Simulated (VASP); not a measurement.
# TlBF4 (Pnma) in VASP: electric field gradients with PBEsol

Aim: the electric field gradients of TlBF4 with PBEsol.

Program: VASP 6.6.1. These are calculated values, not measurements. Logs are shortened: lines on timing, memory, paths and dates and some standing lists are left out, and cuts for length are marked.

### 1 The cell of the first run

Symmetry: Pnma, No. 62, orthorhombic system. The conventional cell has a = 9.073 Å, b = 5.539 Å, c = 7.253 Å, α = 90.00°, β = 90.00°, γ = 90.00°. Within 3.8 Å of Tl (site symmetry m) lie 12 F at 2.88 to 3.37 Å and 5 B at 3.59 to 3.71 Å. B (site symmetry m) has 4 F at 1.40 to 1.42 Å within 1.9 Å. Within 1.9 Å of F (site symmetry 1) lie 1 B at 1.42 Å. Within 1.9 Å of F (site symmetry m) lie 1 B at 1.41 Å. Within 1.9 Å of F (site symmetry m) lie 1 B at 1.40 Å.

### 2 Electric field gradients, PBEsol

Input file INCAR:

```
PREC = Accurate
ENCUT = 520
EDIFF = 1E-8
ISMEAR = -1
SIGMA = 0.02
LREAL = Auto
LASPH = T
NELM = 100
ALGO = Normal
ISIF = 2
LWAVE = F
LCHARG = F
GGA = PS
LEFG = T
NBANDS = 106
```

Input file KPOINTS:

```
regular mesh
0
Gamma
  3 5 4
```

Input file POSCAR:

```
TlBF4
1.0
    9.0730456100      0.0000000000      0.0000000000
    0.0000000000      5.5394435200      0.0000000000
    0.0000000000      0.0000000000      7.2534568100
Tl B F
4 4 16
Direct
    0.6853207700      0.2500000000      0.3370375000
    0.3146792300      0.7500000000      0.6629625000
    0.8146792300      0.7500000000      0.8370375000
    0.1853207700      0.2500000000      0.1629625000
    0.0618581300      0.2500000000      0.6924243400
    0.5618581300      0.2500000000      0.8075756600
    0.4381418700      0.7500000000      0.1924243400
    0.9381418700      0.7500000000      0.3075756600
    0.4233540800      0.5429258900      0.3055939200
    0.9233540800      0.9570741100      0.1944060800
    0.0766459200      0.4570741100      0.8055939200
    0.5766459200      0.0429258900      0.6944060800
    0.1751753700      0.2500000000      0.5603364100
    0.8248246300      0.7500000000      0.4396635900
    0.3248246300      0.7500000000      0.0603364100
    0.6751753700      0.2500000000      0.9396635900
    0.9230353700      0.2500000000      0.6091665500
    0.0769646300      0.7500000000      0.3908334500
    0.5769646300      0.7500000000      0.1091665500
    0.4230353700      0.2500000000      0.8908334500
    0.0766459200      0.0429258900      0.8055939200
    0.9233540800      0.5429258900      0.1944060800
    0.4233540800      0.9570741100      0.3055939200
    0.5766459200      0.4570741100      0.6944060800
```

Potentials or basis: VASP PAW PBE potentials, release 64 (Tl_d, B, F).

The run is started by

```bash
$ cat potpaw_PBE.64/Tl_d/POTCAR potpaw_PBE.64/B/POTCAR potpaw_PBE.64/F/POTCAR > POTCAR
$ mpirun -np 1 vasp_std > vasp.out
```

OUTCAR:

```text
PREC = Accurate
   ENCUT = 520
   EDIFF = 1E-8
   ISMEAR = -1
   LREAL = Auto
   LASPH = T
   NELM = 100
   ISIF = 2
   GGA = PS

 ion  position               nearest neighbor table
   1  0.685  0.250  0.337-  16 2.88   9 2.89  23 2.89  22 2.89  10 2.89  17 2.92  12 3.00  24 3.00

   2  0.315  0.750  0.663-  15 2.88  12 2.89  24 2.89  21 2.89  11 2.89  18 2.92  23 3.00   9 3.00

   3  0.815  0.750  0.837-  14 2.88  11 2.89  21 2.89  12 2.89  24 2.89  19 2.92  22 3.00  10 3.00
[... 9 lines left out ...]
  11  0.077  0.457  0.806-   5 1.42   3 2.89   2 2.89   4 3.00
  12  0.577  0.043  0.694-   6 1.42   2 2.89   3 2.89   1 3.00
  13  0.175  0.250  0.560-   5 1.41   4 2.88
  14  0.825  0.750  0.440-   8 1.41   3 2.88
  15  0.325  0.750  0.060-   7 1.41   2 2.88
  16  0.675  0.250  0.940-   6 1.41   1 2.88
  17  0.923  0.250  0.609-   5 1.40   1 2.92
  18  0.077  0.750  0.391-   8 1.40   2 2.92
  19  0.577  0.750  0.109-   7 1.40   3 2.92
  20  0.423  0.250  0.891-   6 1.40   4 2.92
  21  0.077  0.043  0.806-   5 1.42   3 2.89   2 2.89   4 3.00
  22  0.923  0.543  0.194-   8 1.42   4 2.89   1 2.89   3 3.00
  23  0.423  0.957  0.306-   7 1.42   1 2.89   4 2.89   2 3.00
  24  0.577  0.457  0.694-   6 1.42   2 2.89   3 2.89   1 3.00

  LATTYP: Found a simple orthorhombic cell.
 ALAT       =     5.5394435200
 B/A-ratio  =     1.3094197610
 C/A-ratio  =     1.6378983877

  Lattice vectors:

 A1 = (   0.0000000000,   5.5394435200,   0.0000000000)
 A2 = (   0.0000000000,   0.0000000000,   7.2534568100)
 A3 = (   9.0730456100,   0.0000000000,   0.0000000000)

Analysis of symmetry for initial positions (statically):
=====================================================================
 Subroutine PRICEL returns:
 Original cell was already a primitive cell.

 Routine SETGRP: Setting up the symmetry group for a
 simple orthorhombic supercell.

 Subroutine GETGRP returns: Found  8 space group operations
 (whereof  2 operations were pure point group operations)
 out of a pool of  8 trial point group operations.

The static configuration has the point symmetry S_2 .
 The point group associated with its full space group is D_2h.

Analysis of symmetry for dynamics (positions and initial velocities):
=====================================================================
 Subroutine PRICEL returns:
 Original cell was already a primitive cell.

 Routine SETGRP: Setting up the symmetry group for a
 simple orthorhombic supercell.

 Subroutine GETGRP returns: Found  8 space group operations
 (whereof  2 operations were pure point group operations)
 out of a pool of  8 trial point group operations.

The dynamic configuration has the point symmetry S_2 .
 The point group associated with its full space group is D_2h.

 Subroutine INISYM returns: Found  8 space group operations
 (whereof  2 operations are pure point group operations),
 and found     1 'primitive' translations

----------------------------------------------------------------------------------------

                                     Primitive cell

  volume of cell :     364.5560

  direct lattice vectors                    reciprocal lattice vectors
     9.073045610  0.000000000  0.000000000     0.110216574  0.000000000  0.000000000
     0.000000000  5.539443520  0.000000000     0.000000000  0.180523548  0.000000000
     0.000000000  0.000000000  7.253456810     0.000000000  0.000000000  0.137865300

  length of vectors
     9.073045610  5.539443520  7.253456810     0.110216574  0.180523548  0.137865300

  position of ions in fractional coordinates (direct lattice)
     0.685320770  0.250000000  0.337037500
     0.314679230  0.750000000  0.662962500
     0.814679230  0.750000000  0.837037500
     0.185320770  0.250000000  0.162962500
     0.061858130  0.250000000  0.692424340
     0.561858130  0.250000000  0.807575660
[... 16 lines left out ...]
     0.423354080  0.957074110  0.305593920
     0.576645920  0.457074110  0.694406080

[... 95 lines left out ...]
   IBRION =     -1    ionic relax: 0-MD 1-quasi-New 2-CG
   NFREE  =      0    steps in history (QN), initial steepest desc. (CG)
   ISIF   =      2    stress and relaxation
   ISYM   =      2    0-nonsym 1-usesym 2-fastsym
   POTIM  = 0.5000    time-step for ionic-motion
   TEBEG  =    0.0;   TEEND  =   0.0 temperature during run
   PSTRESS=    0.0 pullay stress
   NELECT =     176.0000    total number of electrons
   NUPDOWN=      -1.0000    fix difference up-down
   EMIN   =  10.00;   EMAX   =-10.00  energy-range for DOS
   EFERMI =   0.00;   METHOD = LEGACY
   ISMEAR =    -1;   SIGMA  =   0.02  broadening in eV -4-tet -1-fermi 0-gaus
   EFERMI_NEDOS =   21; number of points for ismear=-14 and -15
   IALGO  =     38    algorithm
   IMIX   =      4    mixing-type and parameters
     AMIX     =   0.40;   BMIX     =  1.00
     AMIX_MAG =   1.60;   BMIX_MAG =  1.00
  volume/ion in A,a.u.               =      15.19       102.51
  Fermi-wavevector in a.u.,A,eV,Ry     =   1.284274  2.426926 22.440895  1.649359
  Thomas-Fermi vector in A             =   2.416477
   LORBIT       =      0    0 simple, 1 ext, 2 COOP (PROOUT), +10 PAW based schemes
   GGA     = PS    functional components
   LHFCALC =     F    Hartree Fock is set to
   AEXX    =    0.0000 exact exchange contribution
   IVDW    =     0    specifies the selected vdW correction
   LEPSILON=     F    determine dielectric tensor
   LRPA    =     F    only Hartree local field effects (RPA)
 non-spin polarized calculation
  energy-cutoff  :      520.00
  volume of cell :      364.56
 maximum number of plane-waves:      9843
 NGX is ok and might be reduce to    70
   NGX = 33   NGY = 21   NGZ = 27

 number of electron     175.9999905 magnetization

 Free energy of the ion-electron system (eV)
  ---------------------------------------------------
  ext. energy  EPLUGINS =         0.00000000
  ---------------------------------------------------
  free energy    TOTEN  =      -132.50090258 eV

  energy without entropy =     -132.50090258  energy(sigma->0) =     -132.50090258

 E-fermi :  -0.4655     XC(G=0):  -9.0137

 val. band max:       -0.9927775121   @ k =   0.0000   0.0000   0.0000
 cond. band min:       4.6644329330   @ k =   0.0000   0.4000   0.5000
 fundamental gap:      5.6572104450
 Fermi energy:        -0.4654560620

 k-point     1 :       0.0000    0.0000    0.0000
  band No.  band energies     occupation
      1     -24.1451      2.00000
      2     -24.1052      2.00000
      3     -24.0702      2.00000
      4     -24.0580      2.00000
      5     -22.6723      2.00000
      6     -22.6718      2.00000
[... 1843 lines left out ...]
     99       6.9797      0.00000
    100       6.9797      0.00000
 [bands above 100 left out]

------------------------ aborting loop because EDIFF is reached ----------------------------------------

  FORCE on cell =-STRESS in cart. coord.  units (eV):
  Direction    XX          YY          ZZ          XY          YZ          ZX
  --------------------------------------------------------------------------------------
  -------------------------------------------------------------------------------------
  Total        1.5395226      1.8812810      1.6525951      0.0000000      0.0000000      0.0000000
  in kB        6.7660063      8.2679908      7.2629454      0.0000000      0.0000000      0.0000000
  external PRESSURE =       7.4323142 kB  Pullay stress =       0.0000000 kB

 VOLUME and BASIS-vectors are now :
 -----------------------------------------------------------------------------
  energy-cutoff  :      520.00
  volume of cell :      364.56
      direct lattice vectors                 reciprocal lattice vectors
     9.073045610  0.000000000  0.000000000     0.110216574  0.000000000  0.000000000
     0.000000000  5.539443520  0.000000000     0.000000000  0.180523548  0.000000000
     0.000000000  0.000000000  7.253456810     0.000000000  0.000000000  0.137865300

 POSITION                                       TOTAL-FORCE (eV/Angst)
 -----------------------------------------------------------------------------------
      6.21795      1.38486      2.44469         0.008819      0.000000     -0.003578
      2.85510      4.15458      4.80877        -0.008819      0.000000      0.003578
      7.39162      4.15458      6.07142        -0.008819      0.000000     -0.003578
      1.68142      1.38486      1.18204         0.008819      0.000000      0.003578
      0.56124      1.38486      5.02247        -0.026858      0.000000     -0.027678
      5.09776      1.38486      5.85772        -0.026858      0.000000      0.027678
[... 16 lines left out ...]
      3.84111      5.30166      2.21661        -0.024144      0.159789      0.105750
      5.23193      2.53194      5.03684         0.024144      0.159789     -0.105750
 -----------------------------------------------------------------------------------
    total drift:                                0.000000     -0.000000      0.000000

  FREE ENERGIE OF THE ION-ELECTRON SYSTEM (eV)
  ---------------------------------------------------
  free  energy   TOTEN  =      -132.5009025781 eV

  energy  without entropy=     -132.5009025781  energy(sigma->0) =     -132.50090258

 Electric field gradients (V/A^2)
---------------------------------------------------------------------
 ion       V_xx      V_yy      V_zz      V_xy      V_xz      V_yz
---------------------------------------------------------------------
   1     -16.289    12.210     4.078    -0.000     8.744    -0.000
   2     -16.289    12.210     4.078     0.000     8.744    -0.000
   3     -16.289    12.210     4.078    -0.000    -8.744     0.000
   4     -16.289    12.210     4.078    -0.000    -8.744    -0.000
   5      -1.911     1.653     0.258     0.000    -0.262    -0.000
   6      -1.911     1.653     0.258    -0.000     0.262    -0.000
[... 16 lines left out ...]
  23     -64.234    65.898    -1.664   -14.951   -11.268    94.989
  24     -64.234    65.898    -1.664    14.951   -11.268   -94.989
---------------------------------------------------------------------

 Electric field gradients after diagonalization (V/A^2)
 (convention: |V_zz| > |V_xx| > |V_yy|)
----------------------------------------------------------------------
 ion       V_xx      V_yy      V_zz     asymmetry (V_yy - V_xx)/ V_zz
----------------------------------------------------------------------
   1      12.210     7.317   -19.527       0.251
   2      12.210     7.317   -19.527       0.251
   3      12.210     7.317   -19.527       0.251
   4      12.210     7.317   -19.527       0.251
   5       1.653     0.289    -1.943       0.702
   6       1.653     0.289    -1.943       0.702
[... 16 lines left out ...]
  23     -68.820   -65.874   134.694       0.022
  24     -68.820   -65.874   134.694       0.022
----------------------------------------------------------------------

           NMR quadrupolar parameters

 Cq : quadrupolar parameter    Cq=e*Q*V_zz/h
 eta: asymmetry parameters     (V_yy - V_xx)/ V_zz
 Q  : nuclear electric quadrupole moment in mb (millibarn)
----------------------------------------------------------------------
 ion       Cq(MHz)       eta       Q (mb)
----------------------------------------------------------------------
   1      -0.047       0.251       1.000
   2      -0.047       0.251       1.000
   3      -0.047       0.251       1.000
   4      -0.047       0.251       1.000
   5      -0.005       0.702       1.000
   6      -0.005       0.702       1.000
[... 16 lines left out ...]
  23       0.326       0.022       1.000
  24       0.326       0.022       1.000
----------------------------------------------------------------------
```

Run time: 18 min. Hardware: 1 thread of Intel Xeon Platinum 8559C (Emerald Rapids), shared host; peak memory 0.65 GiB.

Results:

```
Free energy                             : -132.5009 eV
Pressure                                : 0.7 GPa
Largest force                           : 0.193 eV/Å
Band gap on the k mesh                  : 5.66 eV (least direct gap 5.81 eV)
Largest electric field gradient by atom : Tl -19.5; B -1.9; F +134.7, +141.3, +147.0 (each value once) V/Å²
```

Forces in eV/Å, atoms in the order of the input:
```
Tl   0.009  0.000 -0.004
Tl  -0.009  0.000  0.004
Tl  -0.009  0.000 -0.004
Tl   0.009  0.000  0.004
B   -0.027  0.000 -0.028
B   -0.027  0.000  0.028
B    0.027  0.000 -0.028
B    0.027  0.000  0.028
F   -0.024 -0.160  0.106
F   -0.024  0.160 -0.106
F    0.024  0.160  0.106
F    0.024 -0.160 -0.106
F    0.126  0.000 -0.119
F   -0.126  0.000  0.119
F   -0.126  0.000 -0.119
F    0.126  0.000  0.119
F   -0.128  0.000 -0.067
F    0.128  0.000  0.067
F    0.128  0.000 -0.067
F   -0.128  0.000  0.067
F    0.024 -0.160  0.106
F   -0.024 -0.160 -0.106
F   -0.024  0.160  0.106
F    0.024  0.160 -0.106
```

Levels at points of the mesh, in eV from the valence-band top:
| k point | band 86 | band 87 | band 88 | band 89 | band 90 | band 91 |
| --- | --- | --- | --- | --- | --- | --- |
| (0.00, 0.00, 0.00) | -0.40 | -0.24 | 0.00 | 5.88 | 6.42 | 6.62 |
| (0.00, 0.00, 0.50) | -0.56 | -0.21 | -0.21 | 6.01 | 6.01 | 6.81 |

Electric field gradients, principal values (V/Å²):
```csv
atom,least,middle,greatest (by size)
1 Tl,7.317,12.210,-19.527
2 Tl,7.317,12.210,-19.527
3 Tl,7.317,12.210,-19.527
4 Tl,7.317,12.210,-19.527
5 B,0.289,1.653,-1.943
6 B,0.289,1.653,-1.943
7 B,0.289,1.653,-1.943
8 B,0.289,1.653,-1.943
9 F,-65.874,-68.820,134.694
10 F,-65.874,-68.820,134.694
11 F,-65.874,-68.820,134.694
12 F,-65.874,-68.820,134.694
13 F,-69.870,-71.458,141.328
14 F,-69.870,-71.458,141.328
15 F,-69.870,-71.458,141.328
16 F,-69.870,-71.458,141.328
17 F,-73.416,-73.589,147.005
18 F,-73.416,-73.589,147.005
19 F,-73.416,-73.589,147.005
20 F,-73.416,-73.589,147.005
21 F,-65.874,-68.820,134.694
22 F,-65.874,-68.820,134.694
23 F,-65.874,-68.820,134.694
24 F,-65.874,-68.820,134.694
```

Caveat: without QUAD_EFG the Cq values of the log hold for a quadrupole moment of 1 mb, not for the nuclei; the PAW data sets were made with another functional, which shifts forces and pressure a little; spin-orbit coupling is left out, which moves the levels of the heavy elements. A k mesh can miss the band edges.
